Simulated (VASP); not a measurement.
# Cr2C (P-3m1) in VASP: notebook

Aim: see how the results for Cr2C move with the level of theory and the settings. Levels: LDA, r2SCAN. Tasks: single point.

All numbers are computed with VASP 6.6.1; they aren't measurements. Logs are shortened: lines on timing, memory, paths and dates and some standing lists are left out, and cuts for length are marked.

## (1) The cell of the first run

Symmetry: P-3m1, No. 164, trigonal system. Conventional cell: a = 2.871 Å, b = 2.871 Å, c = 4.314 Å, α = 90.00°, β = 90.00°, γ = 120.00°. Within 2.9 Å of Cr (site symmetry 3m) lie 3 C at 1.99 Å and 12 Cr at 2.70 to 2.87 Å. C (site symmetry -3m) has 6 Cr at 1.99 Å within 2.6 Å.

## (2) Single point, LDA, collinear spin, ferromagnetic start (10.26 Å³/atom)

Input file INCAR:

```
SYSTEM = Cr2C
PREC     = Accurate       ! precision mode
ENCUT    = 600            ! plane-wave cutoff, eV
EDIFF    = 1E-6           ! SCF threshold, eV
ISMEAR   = -1             ! smearing method
SIGMA    = 0.05           ! smearing width, eV
LREAL    = .FALSE.        ! projectors in reciprocal space
LASPH    = .TRUE.         ! aspherical terms in the spheres
NELM     = 200            ! most SCF steps
ALGO     = Normal         ! electronic algorithm
ISIF     = 2              ! what is computed and relaxed
LWAVE    = .FALSE.        ! write WAVECAR
LCHARG   = .TRUE.         ! write CHGCAR
ISPIN    = 2              ! spin polarisation
MAGMOM   = 3 3 0          ! initial moments
LORBIT   = 11             ! projections on sites
LMAXMIX  = 4              ! l up to which the mixer works
LELF     = .TRUE.         ! ELF
LVHAR    = .TRUE.       
NBANDS   = 25             ! bands
GGA_COMPAT= .FALSE.
```

Input file KPOINTS:

```
regular mesh
0
G
  11 11 6
  0 0 0
```

Input file POSCAR:

```
Cr2C
1.0
    2.8707567932      0.0000000000      0.0000000000
   -1.4353783966      2.4861483110      0.0000000000
    0.0000000000      0.0000000000      4.3138961736
Cr C
2 1
Direct
    0.3333333333      0.6666666667      0.7532927000
    0.6666666667      0.3333333333      0.2467073000
    0.0000000000      0.0000000000      0.5000000000
```

Potentials or basis: VASP PAW LDA potentials, release 64 (Cr_pv, C).

Started as:

```
cat potpaw_LDA.64/Cr_pv/POTCAR potpaw_LDA.64/C/POTCAR > POTCAR
mpirun -np 1 vasp_std > vasp.out
```

OUTCAR:

```text
SYSTEM = Cr2C
   PREC = Accurate
   ENCUT = 600
   EDIFF = 1E-6
   ISMEAR = -1
   LREAL = .FALSE.
   LASPH = .TRUE.
   NELM = 200
   ISIF = 2
   ISPIN = 2
   LORBIT = 11

 ion  position               nearest neighbor table
   1  0.333  0.667  0.753-   3 1.99   3 1.99   3 1.99   2 2.70   2 2.70   2 2.70   2 2.74   2 2.74
                             2 2.74
   2  0.667  0.333  0.247-   3 1.99   3 1.99   3 1.99   1 2.70   1 2.70   1 2.70   1 2.74   1 2.74
                             1 2.74
   3  0.000  0.000  0.500-   1 1.99   2 1.99   2 1.99   1 1.99   2 1.99   1 1.99

  LATTYP: Found a hexagonal cell.
 ALAT       =     2.8707567932
 C/A-ratio  =     1.5027034627

  Lattice vectors:

 A1 = (   2.8707567932,   0.0000000000,   0.0000000000)
 A2 = (  -1.4353783966,   2.4861483110,   0.0000000000)
 A3 = (   0.0000000000,   0.0000000000,   4.3138961736)

Analysis of symmetry for initial positions (statically):
=====================================================================
 Subroutine PRICEL returns:
 Original cell was already a primitive cell.

 Routine SETGRP: Setting up the symmetry group for a
 hexagonal supercell.

 Subroutine GETGRP returns: Found 12 space group operations
 (whereof 12 operations were pure point group operations)
 out of a pool of 24 trial point group operations.

The static configuration has the point symmetry D_3d.

Analysis of symmetry for dynamics (positions and initial velocities):
=====================================================================
 Subroutine PRICEL returns:
 Original cell was already a primitive cell.

 Routine SETGRP: Setting up the symmetry group for a
 hexagonal supercell.

 Subroutine GETGRP returns: Found 12 space group operations
 (whereof 12 operations were pure point group operations)
 out of a pool of 24 trial point group operations.

The dynamic configuration has the point symmetry D_3d.

Analysis of structural, dynamic, and magnetic symmetry:
=====================================================================
 Subroutine PRICEL returns:
 Original cell was already a primitive cell.

 Routine SETGRP: Setting up the symmetry group for a
 hexagonal supercell.

 Subroutine GETGRP returns: Found 12 space group operations
 (whereof 12 operations were pure point group operations)
 out of a pool of 24 trial point group operations.

The overall configuration has the point symmetry D_3d.

 Subroutine INISYM returns: Found 12 space group operations
 (whereof 12 operations are pure point group operations),
 and found     1 'primitive' translations

----------------------------------------------------------------------------------------

                                     Primitive cell

  volume of cell :      30.7888

  direct lattice vectors                    reciprocal lattice vectors
     2.870756793  0.000000000  0.000000000     0.348340202  0.201114309  0.000000000
    -1.435378397  2.486148311  0.000000000     0.000000000  0.402228618  0.000000000
     0.000000000  0.000000000  4.313896174     0.000000000  0.000000000  0.231809010

  length of vectors
     2.870756793  2.870756793  4.313896174     0.402228618  0.402228618  0.231809010

  position of ions in fractional coordinates (direct lattice)
     0.333333333  0.666666667  0.753292700
     0.666666667  0.333333333  0.246707300
     0.000000000  0.000000000  0.500000000

  ion indices of the primitive-cell ions
   primitive index   ion index
                 1           1
                 2           2
                 3           3

----------------------------------------------------------------------------------------

 KPOINTS: regular mesh

Automatic generation of k-mesh.
 Grid dimensions read from file:
 generate k-points for:   11   11    6

 Generating k-lattice:

  Cartesian coordinates                     Fractional coordinates (reciprocal lattice)
     0.031667291  0.018283119  0.000000000     0.090909091  0.000000000  0.000000000
     0.000000000  0.036566238  0.000000000     0.000000000  0.090909091  0.000000000
     0.000000000  0.000000000  0.038634835     0.000000000  0.000000000  0.166666667

  Length of vectors
     0.036566238  0.036566238  0.038634835

  Shift w.r.t. Gamma in fractional coordinates (k-lattice)
     0.000000000  0.000000000  0.000000000

 Subroutine IBZKPT returns following result:
 ===========================================

 Found     84 irreducible k-points:

 Following reciprocal coordinates:
            Coordinates               Weight
  0.000000  0.000000  0.000000      1.000000
  0.090909 -0.000000  0.000000      6.000000
  0.181818 -0.000000  0.000000      6.000000
  0.272727  0.000000  0.000000      6.000000
  0.363636 -0.000000  0.000000      6.000000
  0.454545 -0.000000  0.000000      6.000000
[... 16 lines left out ...]
  0.000000  0.272727  0.166667      6.000000
  0.363636 -0.000000  0.166667      6.000000
 [... further k-points ...]
   k-points           NKPTS =     84   k-points in BZ     NKDIM =     84   number of bands    NBANDS=     25
   number of dos      NEDOS =    301   number of ions     NIONS =      3
   total plane-waves  NPLWV =  20736
   dimension x,y,z NGX =    24 NGY =   24 NGZ =   36
   dimension x,y,z NGXF=    48 NGYF=   48 NGZF=   72
   ions per type =               2   1
   NGX,Y,Z   is equivalent  to a cutoff of  13.90, 13.90, 13.87 a.u.
   NGXF,Y,Z  is equivalent  to a cutoff of  27.80, 27.80, 27.75 a.u.
 SYSTEM =  Cr2C
   PREC   = accura    normal or accurate (medium, high low for compatibility)
   ISTART =      0    job   : 0-new  1-cont  2-samecut
   ICHARG =      2    charge: 1-file 2-atom 10-const
   ISPIN  =      2    spin polarized calculation?
   LNONCOLLINEAR =      F non collinear calculations
   LSORBIT =      F    spin-orbit coupling
   LASPH  =      T    aspherical Exc in radial PAW
   ENCUT  =  600.0 eV  44.10 Ry    6.64 a.u.   5.73  5.73  8.62*2*pi/ulx,y,z
   NELM   =    200;   NELMIN=  2; NELMDL= -5     # of ELM steps
   EDIFF  = 0.1E-05   stopping-criterion for ELM
   LREAL  =      F    real-space projection
[... 7 lines left out ...]
   TEBEG  =    0.0;   TEEND  =   0.0 temperature during run
   PSTRESS=    0.0 pullay stress
   NELECT =      28.0000    total number of electrons
   NUPDOWN=      -1.0000    fix difference up-down
   EMIN   =  10.00;   EMAX   =-10.00  energy-range for DOS
   EFERMI =   0.00;   METHOD = LEGACY
   ISMEAR =    -1;   SIGMA  =   0.05  broadening in eV -4-tet -1-fermi 0-gaus
   EFERMI_NEDOS =   21; number of points for ismear=-14 and -15
   IALGO  =     38    algorithm
   IMIX   =      4    mixing-type and parameters
     AMIX     =   0.40;   BMIX     =  1.00
     AMIX_MAG =   1.60;   BMIX_MAG =  1.00
  volume/ion in A,a.u.               =      10.26        69.26
  Fermi-wavevector in a.u.,A,eV,Ry     =   1.586097  2.997289 34.228236  2.515704
  Thomas-Fermi vector in A             =   2.685461
   LORBIT       =     11    0 simple, 1 ext, 2 COOP (PROOUT), +10 PAW based schemes
   GGA     = CA    functional components
   LHFCALC =     F    Hartree Fock is set to
   AEXX    =    0.0000 exact exchange contribution
   IVDW    =     0    specifies the selected vdW correction
   LEPSILON=     F    determine dielectric tensor
   LRPA    =     F    only Hartree local field effects (RPA)
 spin polarized calculation
  energy-cutoff  :      600.00
  volume of cell :       30.79
 maximum number of plane-waves:      1040
 NGX is ok and might be reduce to    24
   NGX = 11   NGY = 11   NGZ = 17

 number of electron      28.0000007 magnetization       0.0015611

 number of electron      28.0000007 magnetization      -0.0001359

 Free energy of the ion-electron system (eV)
  ---------------------------------------------------
  ext. energy  EPLUGINS =         0.00000000
  ---------------------------------------------------
  free energy    TOTEN  =       -31.48722728 eV

  energy without entropy =      -31.46838421  energy(sigma->0) =      -31.47780574

 E-fermi :   9.7109     XC(G=0): -13.4804

 val. band max:        9.7050717607   @ k =  -0.0909   0.4545   0.1667
 cond. band min:       9.7140077921   @ k =   0.3636   0.2727   0.3333
 fundamental gap:      0.0089360313
 Fermi energy:         9.7108938004

 spin component 1

 k-point     1 :       0.0000    0.0000    0.0000
  band No.  band energies     occupation
      1     -33.5557      1.00000
      2     -33.2344      1.00000
      3     -33.2344      1.00000
      4     -33.1574      1.00000
      5     -33.1574      1.00000
      6     -33.0676      1.00000
[... 17 lines left out ...]
     24      20.4212      0.00000
     25      21.7269      0.00000
[... 621 lines left out ...]
      3     -33.3376      1.00000
      4     -33.3020      1.00000
      5     -33.1851      1.00000
      6     -33.1497      1.00000
[... 17 lines left out ...]
     24      19.1597      0.00000
     25      22.3016      0.00000

 [... further k-points ...]

 spin component 2

 k-point     1 :       0.0000    0.0000    0.0000
  band No.  band energies     occupation
      1     -33.5557      1.00000
      2     -33.2344      1.00000
      3     -33.2344      1.00000
      4     -33.1574      1.00000
      5     -33.1574      1.00000
      6     -33.0676      1.00000
[... 17 lines left out ...]
     24      20.4212      0.00000
     25      21.7269      0.00000
[... 621 lines left out ...]
      3     -33.3376      1.00000
      4     -33.3020      1.00000
      5     -33.1851      1.00000
      6     -33.1497      1.00000
[... 17 lines left out ...]
     24      19.1597      0.00000
     25      22.3017      0.00000

 [... further k-points ...]
[... 5 lines left out ...]
  --------------------------------------------------------------------------------------
  -------------------------------------------------------------------------------------
  Total       -5.0348974     -5.0348974     -4.9691261      0.0000000      0.0000000      0.0000000
  in kB     -262.0040963   -262.0040963   -258.5815152      0.0000000      0.0000000      0.0000000
  external PRESSURE =    -260.8632360 kB  Pullay stress =       0.0000000 kB

 VOLUME and BASIS-vectors are now :
 -----------------------------------------------------------------------------
  energy-cutoff  :      600.00
  volume of cell :       30.79
      direct lattice vectors                 reciprocal lattice vectors
     2.870756793  0.000000000  0.000000000     0.348340202  0.201114309  0.000000000
    -1.435378397  2.486148311  0.000000000     0.000000000  0.402228618  0.000000000
     0.000000000  0.000000000  4.313896174     0.000000000  0.000000000  0.231809010

 POSITION                                       TOTAL-FORCE (eV/Angst)
 -----------------------------------------------------------------------------------
     -0.00000      1.65743      3.24963        -0.000000      0.000000     -0.831468
      1.43538      0.82872      1.06427         0.000000      0.000000      0.831468
      0.00000      0.00000      2.15695        -0.000000      0.000000      0.000000
 -----------------------------------------------------------------------------------
    total drift:                                0.000000     -0.000000      0.000000

  FREE ENERGIE OF THE ION-ELECTRON SYSTEM (eV)
  ---------------------------------------------------
  free  energy   TOTEN  =       -31.4872272774 eV

  energy  without entropy=      -31.4683842054  energy(sigma->0) =      -31.47780574

 total charge

# of ion       s       p       d       tot
------------------------------------------
    1        0.349   6.397   4.270  11.015
    2        0.349   6.397   4.270  11.015
    3        0.892   1.547   0.000   2.439
--------------------------------------------------
tot          1.589  14.341   8.539  24.469

 magnetization (x)

# of ion       s       p       d       tot
------------------------------------------
    1        0.000   0.000   0.000   0.000
    2        0.000   0.000   0.000   0.000
    3       -0.000  -0.000   0.000  -0.000
--------------------------------------------------
tot         -0.000  -0.000   0.000  -0.000
```

Run time: 3.1 min. Hardware: 1 thread of Oxide Virtual Turin-like, shared host; peak memory 0.2 GiB.

Results:

```
Free energy                                           : -31.4872 eV
Pressure                                              : -26.1 GPa
Largest force                                         : 0.831 eV/Å
Band gap on the k mesh                                : zero (filled and empty bands overlap)
Net moment                                            : 0.00 μB per cell
Valence electrons inside the program's atomic spheres : Cr 11.02; C 2.44
```

Forces on the atoms (eV/Å):
```
Cr   0.000  0.000 -0.831
Cr   0.000  0.000  0.831
C    0.000  0.000  0.000
```

Caveat: the cell stands under tension; an empty level that is flat over the whole mesh marks a ghost state of the potentials, not a band; the moments typed at the start vanished in this run.

(Part 1 of 2 ends here.)
